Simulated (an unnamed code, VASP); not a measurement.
**Cross-check of AlRu between VASP and the unnamed code**

Wanted: the spread between two codes on one cell, functional and k mesh. The cell is taken from a series of runs on this material, whose earlier steps may have relaxed, scaled, displaced or heated it; both programs get it as it stands.

Calculated with the unnamed code; plane waves, with VASP 6.6.1 beside it; LDA.

### 1. Starting point

The structure is trigonal, space group R-3m (No. 166). Conventional cell: a = 4.135 Å, b = 4.135 Å, c = 5.152 Å, α = 90.00°, β = 90.00°, γ = 120.00°. Nearest to Al lie 8 Ru at 2.54 to 2.58 Å. Ru has 8 Al at 2.54 to 2.58 Å nearest. Farther neighbours are not listed.

### 2. The unnamed code: zone-centre phonons, LDA

The unnamed code runs on its PAW soft_1 files.

Second derivatives magnify differences that forces hide, and they need a tight electronic threshold.

Input file input.yaml:

```yaml
crystal:
  lattice:
    - [2.9409016161, 0.0167996378, 0.0167996378]
    - [0.0167996378, 2.9409016161, 0.0167996378]
    - [0.0167996378, 0.0167996378, 2.9409016161]
  atoms:
    - { symbol: Al, position: [0.0, 0.0, 0.0] }
    - { symbol: Ru, position: [0.5, 0.5, 0.5] }
kpoints:
  mp_grid: { grid: [16, 16, 16] }
hamiltonian:
  xc: lda
  pseudopotentials: { kind: paw, paw: { folder: soft_1 }, xc_functional: pbe }
scf:
  occupations: { method: methfessel_paxton, width: 0.2 }
output:
  eigenvalues: true
phonons:
  method: dfpt
```

The run is started by

```sh
$ dft run input.yaml --threads 4 --pin off --max-ram 10240MiB --backend cpu --events-out ev --progress --plain --runs-dir out
```

Numbers of over 12 decimals in the logs are rounded to 6 here.

What it wrote:

```text
Engine: dft, aarch64-unknown-linux-gnu
Pseudopotentials: kind: paw
Pseudopotential: Al, paw, valence charge 3, recommended cutoff 420 eV (normal), soft_1/Al.paw
Pseudopotential: Ru, paw, valence charge 16, recommended cutoff 420 eV (normal), soft_1/Ru.paw
Functional definition: SPW92
  exchange = slater_x
  correlation = pw_c
Crystal: 2 atoms, lattice volume = 25.433 Å³
Basis set: ecut = 420 eV, 479 PW (Γ), exchange–correlation on 40×40×40 points (8 copies of the dense FFT grid, shifted against one another)
Bands: 14, of which v1, the nominal top of the filled ones, is band 10 counted from 1 (9 counted from 0)
Symmetry: 12 space group operations
k-points: 1098 of 4096 (irreducible under 2 space group operations, time reversal used)
Non-local potential: Al, projectors of the file, l = 0: 2, l = 1: 2, l = 2: 1
Non-local potential: Ru, projectors of the file, l = 0: 3, l = 1: 2, l = 2: 2, l = 3: 1
PAW form: soft (Blöchl's): semilocal exchange-correlation on the pseudo side does not see the compensation charge
PAW frozen core: Al, regenerated for the run's functional, and the local potential with it (the file was generated under x = pbe(κ = 0.804, μ = 0.219515), c = pbe(β = 0.066725))
PAW frozen core: Ru, regenerated for the run's functional, and the local potential with it (the file was generated under x = pbe(κ = 0.804, μ = 0.219515), c = pbe(β = 0.066725))
PAW one-centre angular grid: Al, 110 points (default); XC on 64 Gauss nodes
PAW one-centre angular grid: Ru, 590 points (default); XC on 64 Gauss nodes
Initial density: superposition of atomic densities (chi_scale 0.1, normalization cell, long waves kept (reshape's long-wave potential 0.00 eV rms))
Initial wavefunctions: pseudopotential atomic-orbital guess
Functional: x = slater, c = lda
SCF iter   1: F=—  HF=-6273.546820 eV  |F-HF|=—  |Δ(HF+E_count)|=         —  Δρ=1.18e-1  dr2=4.10e0  ethr=3.10e-3  ⟨swp⟩=4.8  Hψ=75623  notcnv=0
preconditioner: auto → none  [metal: Δε(μ)=0.006 eV  Ē_g=9.157 eV  σ=0.200 eV  W_gap=0.03  n_scr=6 (ndim 8)  ℏωp=24.4 eV  f_vac=0.000  D(μ)=1.32/eV (n_scr^D=18)  sad-step TF]
SCF iter   2: F=—  HF=-6272.852781 eV  |F-HF|=—  |Δ(HF+E_count)|=   6.94e-1  S|Δr|=    0.00e0  Δρ=6.94e-2  dr2=1.49e0  ethr=3.10e-3  ⟨swp⟩=2.9  Hψ=34980  notcnv=0  defer=69
SCF iter   3: F=—  HF=-6272.491062 eV  |F-HF|=—  |Δ(HF+E_count)|=   3.62e-1  S|Δr|=    0.00e0  Δρ=4.01e-3  dr2=4.19e-3  ethr=3.10e-3  ⟨swp⟩=2.0  Hψ=25265  notcnv=0  defer=69
SCF iter   4: F=—  HF=-6272.490704 eV  |F-HF|=—  |Δ(HF+E_count)|=   3.58e-4  S|Δr|=    0.00e0  Δρ=5.07e-4  dr2=2.04e-5  ethr=2.21e-5  ⟨swp⟩=1.2  Hψ=24481  notcnv=0  defer=69
SCF iter   5: F=—  HF=-6272.490715 eV  |F-HF|=—  |Δ(HF+E_count)|=   1.10e-5  S|Δr|=    0.00e0  Δρ=7.35e-5  dr2=5.73e-7  ethr=1.07e-7  ⟨swp⟩=2.4  Hψ=24719  notcnv=0  defer=69
SCF iter   6: F=—  HF=-6272.490716 eV  |F-HF|=—  |Δ(HF+E_count)|=   9.49e-7  S|Δr|=    0.00e0  Δρ=1.76e-5  dr2=3.58e-8  ethr=3.02e-9  ⟨swp⟩=2.1  Hψ=24956  notcnv=0  defer=69
SCF iter   7: F=—  HF=-6272.490716 eV  |F-HF|=—  |Δ(HF+E_count)|=   1.33e-8  S|Δr|=    0.00e0  Δρ=1.86e-6  dr2=6.57e-10  ethr=1.88e-10  ⟨swp⟩=2.0  Hψ=25768  notcnv=0  defer=69
SCF iter   8: F=-6272.490716 eV  HF=-6272.490716 eV  |F-HF|=3.64e-12  |Δ(HF+E_count)|=  1.87e-10  S|Δr|=    0.00e0  Δρ=9.38e-8  dr2=2.22e-12  ethr=1.00e-12  ⟨swp⟩=4.4  Hψ=74848  notcnv=0
SCF 1 converged in 8 iterations: F = -6272.490716 eV  dr2 = 2.22e-12
  greatest PAW one-centre occupation: 1.000 electrons in one spin orbital (limit 2), on the Ru atom at site 1 (counted from 0), in its partial waves of l = 0
DFPT response loops at Γ: preconditioner auto → Kerker (q_TF=auto, 2.599 Å⁻¹) (partly filled bands, converged f_vac=0.000); β = 1.00, the filter's whole step (`scf.mixing.beta` (0.50) is not read by the response loops under this deck's `scf.mixing.preconditioner`; to damp them name `kerker` or `kerker_dos`, under which they read `scf.mixing.beta`, and type it under 1.00, their step now; both keys bind the ground state too); Broyden in place of MSR1
SCF converged after 8 iterations
Stability not checked: this state was not tested for a lower state beside it, because cold or Methfessel-Paxton smearing, or corrected tetrahedra, fill the levels in a way that the test cannot read (fill_not_monotonic; see scf.lower_state_search)
Free energy (F): -6272.490716 eV
Harris-Foulkes:  -6272.490716 eV  (|F-HF|=3.64e-12)
Internal energy: -6272.489450 eV  (E = F + TS)
E sigma→0 (E₀):  -6272.490400 eV
Entropy (-TS):   -0.001266 eV (-0.633 meV/atom)
Fermi energy:    16.752706 eV
--- Per-component energies (eV) ---
  E_band       = -109.094824
  E_kinetic    = 491.076747
  E_local      = -1768.286454  (includes V_loc(G=0)·N_el)
  E_nonlocal   = 432.060304
  E_hartree    = 639.931785
  E_xc         = -209.411670
  E_vxc        = -247.821614  (∫ρ·V_xc dr)
  E_paw        = -3829.216267  (= ΣΔE_a)
  E_vpaw       = -295.987925  (= ΣTr[D̂ρ^β])
  E_aug_tail   = 0.000604  (compensation charges beyond the density's cutoff)
  E_ewald      = -2029.271902
  E_core_change = 0.627401  (= ΣΔE_core)
  E_smearing   = -0.001266  (= −TS)
  E_closure    = 0.000000  (closes the sum)
  Σ components = -6272.490716   (vs F -6272.490716, Δ=0.00e0)
--- Band table (eV; the first three rows and the last of 1098) ---
  k-point 0: bands = [... 6 lower, 12.8609, 16.9101, 16.9101, 16.9953, 23.0092, 23.0092, 23.0308, 28.0312]
  k-point 1: bands = [... 6 lower, 12.8926, 16.8057, 16.8486, 16.9647, 22.6375, 23.1714, 23.1816, 27.8372]
  k-point 2: bands = [... 6 lower, 12.9716, 16.5313, 16.5908, 16.9822, 21.7783, 23.6162, 23.6189, 27.3213]
  k-point 1097: bands = [... 6 lower, 11.8474, 18.4801, 18.4801, 19.5233, 20.8096, 21.0741, 21.0741, 25.6405]
--- Phonons (Γ-DFPT): 2 representative perturbations + reference, on 1098 of 4096 k-points (Σ response iterations 6) ---
  k mesh reduced under 2 symmetry operations, with k and −k counted as one. Each operation leaves every solved perturbation unchanged. A smaller set is not used because it would not reduce the number of displacements times k-points to solve
  ASR residual: 8.867e-5 → 0.000e0 eV/Å²; symmetrization residual: 8.051e-7 eV/Å²
  ASR residual per site (eV/Å²): 2.02e-5 8.87e-5
  Γ frequencies (cm⁻¹): 0.00 0.00 0.00 317.89 341.74 341.74
  non-analytic LO–TO correction: not included (Born effective charges unavailable; polar crystals: no LO–TO splitting at Γ)
```

The job ended after 18 s (4 threads of Arm Neoverse V2, shared host; peak memory 1.2 GiB).

In the SCF lines HF is the Harris–Foulkes energy and dr2 the Hartree energy of the density residual, in eV; the loop may stop once dr2 is under the threshold and the program's other checks hold. Hψ counts applications of the Hamiltonian.

### 3. VASP: zone-centre phonons, LDA

The same cell, functional (in two slightly different forms), mesh and smearing now go to VASP, with its own data sets.

Lines of VASP's logs that name or quote its potential files are left out.

Input file INCAR:

```
SYSTEM = AlRu
PREC = Accurate
ENCUT = 500
EDIFF = 1E-08
NELM = 120
ISMEAR = 1
SIGMA = 0.2
LREAL = .FALSE.
ALGO = Normal
GGA = PW92
NBANDS = 14
LASPH = .TRUE.
LORBIT = 11
LWAVE = .FALSE.
LCHARG = .FALSE.
ISIF = 2
IBRION = 8
GGA_COMPAT = .FALSE.
KPAR = 2
```

Input file POSCAR:

```
AlRu
1.0
    2.9409016161      0.0167996378      0.0167996378
    0.0167996378      2.9409016161      0.0167996378
    0.0167996378      0.0167996378      2.9409016161
Al Ru
1 1
Direct
    0.0000000000      0.0000000000      0.0000000000
    0.5000000000      0.5000000000      0.5000000000
```

Input file KPOINTS:

```
Automatic mesh
0
Gamma
16 16 16
0 0 0
```

PAW data sets: Al and Ru_pv (LDA family, release 64).

The run is started by

```sh
$ mpirun -np 2 vasp_std
```

What it wrote:

```text
[banner, memory and clock lines left out]
running    2 mpi-ranks, on    1 nodes
 distrk:  each k-point on    1 cores,    2 groups
 distr:  one band on    1 cores,    1 groups

 POSCAR found type information on POSCAR AlRu
 POSCAR found :  2 types and       2 ions
|                                                                             |
|               ----> ADVICE to this user running VASP <----                  |
|                                                                             |
|     You enforced a specific xc type in the INCAR file but a different       |
|     [... a line on the potential file left out ...]
|     I HOPE YOU KNOW WHAT YOU ARE DOING!                                     |
|                                                                             |

 LDA part: xc-table for (Slater(with rela. corr.)+PW92), standard interpolation
 POSCAR, INCAR and KPOINTS ok, starting setup
 FFT: planning ... GRIDC
 FFT: planning ... GRID_SOFT
 FFT: planning ... GRID
 WAVECAR not read
 entering main loop
       N       E                     dE             d eps       ncg     rms          rms(c)
DAV:   1     0.113215776903E+03    0.11322E+03   -0.92809E+03 11932   0.111E+03
DAV:   2    -0.149524661331E+02   -0.12817E+03   -0.12240E+03 12894   0.318E+02
DAV:   3    -0.168414017182E+02   -0.18889E+01   -0.18789E+01 14250   0.410E+01
DAV:   4    -0.168559234924E+02   -0.14522E-01   -0.14516E-01 14966   0.362E+00
DAV:   5    -0.168561614416E+02   -0.23795E-03   -0.23791E-03 14868   0.383E-01    0.137E+01
DAV:   6    -0.162506288139E+02    0.60553E+00   -0.24922E+00 12450   0.183E+01    0.254E+00
DAV:   7    -0.161838806669E+02    0.66748E-01   -0.19578E-01 12516   0.520E+00    0.238E+00
DAV:   8    -0.161640205105E+02    0.19860E-01   -0.20658E-02 14664   0.110E+00    0.207E-01
DAV:   9    -0.161638856127E+02    0.13490E-03   -0.69579E-04 14780   0.150E-01    0.133E-01
DAV:  10    -0.161638694468E+02    0.16166E-04   -0.34920E-05 14228   0.712E-02    0.148E-02
DAV:  11    -0.161638684510E+02    0.99575E-06   -0.38445E-06 15102   0.245E-02    0.699E-03
DAV:  12    -0.161638683826E+02    0.68425E-07   -0.88481E-08 14352   0.323E-03    0.708E-04
DAV:  13    -0.161638683821E+02    0.47748E-09   -0.35094E-09 11270   0.730E-04
   1 F= -.16163868E+02 E0= -.16163433E+02  d E =-.130685E-02
 Linear response reoptimize wavefunctions to high precision
DAV:   1    -0.161638683821E+02    0.75033E-11   -0.41755E-10 11122   0.198E-04
 Linear response DOF=           2
 Linear response progress:
  Degree of freedom:   1/  2
       N       E                     dE             d eps       ncg     rms          rms(c)
RMM:   1    -0.672093583923E-02   -0.67209E-02    0.45660E-03 56676   0.117E+00
RMM:   2    -0.622003696304E-02    0.50090E-03   -0.42401E-04 45805   0.153E-01    0.639E-02
RMM:   3    -0.615086335738E-02    0.69174E-04   -0.18513E-04 45158   0.842E-02    0.299E-02
RMM:   4    -0.621724604578E-02   -0.66383E-04   -0.94586E-05 48388   0.563E-02    0.721E-03
RMM:   5    -0.622033117340E-02   -0.30851E-05   -0.27730E-06 46564   0.158E-02    0.196E-03
RMM:   6    -0.622424453982E-02   -0.39134E-05   -0.28386E-07 53280   0.436E-03    0.769E-04
RMM:   7    -0.622265249344E-02    0.15920E-05   -0.28761E-08 50123   0.127E-03    0.111E-04
RMM:   8    -0.622277915142E-02   -0.12666E-06   -0.36747E-09 52660   0.330E-04    0.842E-05
RMM:   9    -0.622286630180E-02   -0.87150E-07   -0.16127E-10 56069   0.913E-05    0.208E-05
RMM:  10    -0.622287123126E-02   -0.49295E-08   -0.10777E-09 54308   0.377E-05    0.376E-06
 first order change of Fermi-energy  -0.18693E-03
 force on displaced ion       1 direction 1 :  -8.859   0.417   0.417
 Linear response progress:
  Degree of freedom:   2/  2
       N       E                     dE             d eps       ncg     rms          rms(c)
RMM:   1    -0.529832818336E+00   -0.52983E+00    0.41843E+00 31730   0.643E+01
RMM:   2    -0.640265843377E+00   -0.11043E+00   -0.12013E-01 45445   0.310E+00    0.158E-01
RMM:   3    -0.640466689551E+00   -0.20085E-03   -0.21119E-03 53509   0.365E-01    0.894E-02
RMM:   4    -0.640025891838E+00    0.44080E-03   -0.22013E-04 54139   0.138E-01    0.205E-02
RMM:   5    -0.639954482628E+00    0.71409E-04   -0.17165E-05 57981   0.349E-02    0.100E-02
RMM:   6    -0.639900320849E+00    0.54162E-04   -0.17034E-06 58540   0.104E-02    0.737E-04
RMM:   7    -0.639902043453E+00   -0.17226E-05   -0.23338E-07 61297   0.236E-03    0.370E-04
RMM:   8    -0.639904319922E+00   -0.22765E-05   -0.23180E-07 61700   0.850E-04    0.114E-04
RMM:   9    -0.639905487268E+00   -0.11673E-05   -0.16623E-07 62805   0.416E-04    0.450E-05
RMM:  10    -0.639906204713E+00   -0.71744E-06   -0.87031E-08 65034   0.251E-04    0.843E-06
RMM:  11    -0.639906223669E+00   -0.18956E-07   -0.54738E-08 67548   0.150E-04    0.416E-06
RMM:  12    -0.639906167046E+00    0.56622E-07   -0.49732E-08 69216   0.113E-04    0.133E-06
RMM:  13    -0.639906142287E+00    0.24759E-07   -0.65512E-08 71226   0.898E-05    0.818E-07
RMM:  14    -0.639906144636E+00   -0.23484E-08   -0.84537E-08 72216   0.780E-05    0.550E-07
 first order change of Fermi-energy  -0.41615E-03
 force on displaced ion       2 direction 1 :  -8.863   0.421   0.421
 Linear response finished
```

OUTCAR, selected parts (step 3):

```text
ion  position               nearest neighbor table
   1  0.000  0.000  0.000-   2 2.54   2 2.54   2 2.54   2 2.54   2 2.54   2 2.54   2 2.58   2 2.58

  LATTYP: Found a trigonal (rhomboedric) cell.
 ALAT       =     2.9409975810
 COS(alpha) =     0.0114567053

 Subroutine GETGRP returns: Found 12 space group operations
 (whereof 12 operations were pure point group operations)

The static configuration has the point symmetry D_3d.

 Found    417 irreducible k-points:

   k-points           NKPTS =    417   k-points in BZ     NKDIM =    417   number of bands    NBANDS=     14

   dimension x,y,z NGX =    24 NGY =   24 NGZ =   24
   dimension x,y,z NGXF=    48 NGYF=   48 NGZF=   48

   ENCUT  =  500.0 eV  36.75 Ry    6.06 a.u.   5.36  5.36  5.36*2*pi/ulx,y,z

   NELECT =      17.0000    total number of electrons

 k-points in reciprocal lattice and weights: Automatic mesh
   0.00000000  0.00000000  0.00000000       0.000
   0.06250000 -0.00000000 -0.00000000       0.001
   0.12500000 -0.00000000 -0.00000000       0.001
   0.18750000 -0.00000000 -0.00000000       0.001
   0.25000000 -0.00000000 -0.00000000       0.001
   0.31250000 -0.00000000 -0.00000000       0.001
   0.37500000 -0.00000000 -0.00000000       0.001
   0.43750000  0.00000000  0.00000000       0.001
   0.50000000 -0.00000000 -0.00000000       0.001
[...]
-0.43750000  0.50000000  0.43750000       0.001
   0.50000000  0.50000000  0.50000000       0.000

 average (electrostatic) potential at core
       1 -66.0089       2 -67.7066

  Total        0.5799424      0.5799424      0.5799424     -0.2538314     -0.2538314     -0.2538314
  in kB       36.5339258     36.5339258     36.5339258    -15.9903057    -15.9903057    -15.9903057
  external PRESSURE =      36.5339258 kB  Pullay stress =       0.0000000 kB

  energy-cutoff  :      500.00
  volume of cell :       25.43
      direct lattice vectors                 reciprocal lattice vectors
     2.940901616  0.016799638  0.016799638     0.340053843 -0.001931494 -0.001931494
     0.016799638  2.940901616  0.016799638    -0.001931494  0.340053843 -0.001931494
     0.016799638  0.016799638  2.940901616    -0.001931494 -0.001931494  0.340053843

 POSITION                                       TOTAL-FORCE (eV/Angst)
 -----------------------------------------------------------------------------------
      0.00000      0.00000      0.00000         0.000000      0.000000     -0.000000
      1.48725      1.48725      1.48725        -0.000000     -0.000000      0.000000
 -----------------------------------------------------------------------------------
    total drift:                                0.000000     -0.000000     -0.000000

 Eigenvectors and eigenvalues of the dynamical matrix
 ----------------------------------------------------

   1 f  =   10.318867 THz    64.835351 2PiTHz  344.200338 cm-1    42.675384 meV
             X         Y         Z           dx          dy          dz
      0.000000  0.000000  0.000000    -0.193380   -0.508732    0.702112
      1.487250  1.487250  1.487250     0.099954    0.262952   -0.362906

   2 f  =   10.318867 THz    64.835351 2PiTHz  344.200338 cm-1    42.675384 meV
             X         Y         Z           dx          dy          dz
      0.000000  0.000000  0.000000    -0.699081    0.517012    0.182068
      1.487250  1.487250  1.487250     0.361339   -0.267232   -0.094107

   3 f  =    9.596263 THz    60.295100 2PiTHz  320.096886 cm-1    39.686938 meV
             X         Y         Z           dx          dy          dz
      0.000000  0.000000  0.000000     0.512948    0.512948    0.512948
      1.487250  1.487250  1.487250    -0.264987   -0.264987   -0.264987

   4 f/i=    0.000597 THz     0.003752 2PiTHz    0.019920 cm-1     0.002470 meV
             X         Y         Z           dx          dy          dz
      0.000000  0.000000  0.000000     0.264987    0.264987    0.264987
      1.487250  1.487250  1.487250     0.512948    0.512948    0.512948

   5 f/i=    0.001643 THz     0.010325 2PiTHz    0.054812 cm-1     0.006796 meV
             X         Y         Z           dx          dy          dz
      0.000000  0.000000  0.000000    -0.318034    0.330942   -0.012909
      1.487250  1.487250  1.487250    -0.615299    0.640273   -0.024974

   6 f/i=    0.001643 THz     0.010325 2PiTHz    0.054812 cm-1     0.006796 meV
             X         Y         Z           dx          dy          dz
      0.000000  0.000000  0.000000     0.198522    0.176164   -0.374687
      1.487250  1.487250  1.487250     0.384080    0.340824   -0.724904

 ELASTIC MODULI CONTR FROM IONIC RELAXATION (kBar)
 Direction    XX          YY          ZZ          XY          YZ          ZX
 --------------------------------------------------------------------------------
 XX           0.0000      0.0000      0.0000      0.0000      0.0000      0.0000
 YY           0.0000      0.0000      0.0000      0.0000      0.0000      0.0000
 ZZ           0.0000      0.0000      0.0000      0.0000      0.0000      0.0000
 XY           0.0000      0.0000      0.0000      0.0000      0.0000      0.0000
 YZ           0.0000      0.0000      0.0000      0.0000      0.0000      0.0000
 ZX           0.0000      0.0000      0.0000      0.0000      0.0000      0.0000
 --------------------------------------------------------------------------------
```

### 4. Side by side

Known differences besides the potentials themselves: the data sets hold 19 valence electrons in the unnamed code (on its PAW soft_1 files) and 17 in VASP; the cutoff is 420 eV in the unnamed code and 500 eV in VASP; VASP's log shows a relativistic correction to its local exchange, the unnamed code's none. Total energies have different zeros and are not compared.

The two programs side by side:

```tsv
quantity	unnamed code	VASP	difference
optical mode 1 (cm⁻¹)	317.9	320.1	-0.69 %
optical mode 2 to 3 (cm⁻¹)	341.7	344.2	-0.71 %
```

Modes are paired by rising frequency, not by their patterns, so a pair may set unlike modes beside each other; they are those without the splitting of longitudinal modes.

### 5. Results

| Item | Value |
| --- | --- |
| r.m.s. difference of the optical zone-centre modes, each program's sorted by frequency (zone-centre phonons, LDA) | 2.4 cm⁻¹ |
| difference in optical mode 2 to 3 (zone-centre phonons, LDA) | -0.7 % |

**Reading.** The r.m.s. difference of the optical zone-centre modes, each program's sorted by frequency is 2.4 cm⁻¹ (zone-centre phonons, LDA). The data sets hold unlike numbers of valence electrons (19 in the unnamed code and 17 in VASP), so part of the differences may come from the potentials. Among the rows given in per cent, the largest difference of the zone-centre phonons, LDA pair is in optical mode 2 to 3, -0.7 %. How closely two codes agree says nothing of how well the functional describes the real material.

[Lines on the potential files, build, host, timing and source positions are cut from VASP's logs without a mark.]

[Logs are printed without paths, hosts, clocks, repeated set-up lines and the standing remarks that a program may print on its own settings, such as how far it seeks lower states.]

[Hosts, paths, dates, database ids (printed as entryN), source tags and the programs' standing remarks are cut or masked in the printed files.]

[VASP runs that did not converge can be left out without a line of their own.]
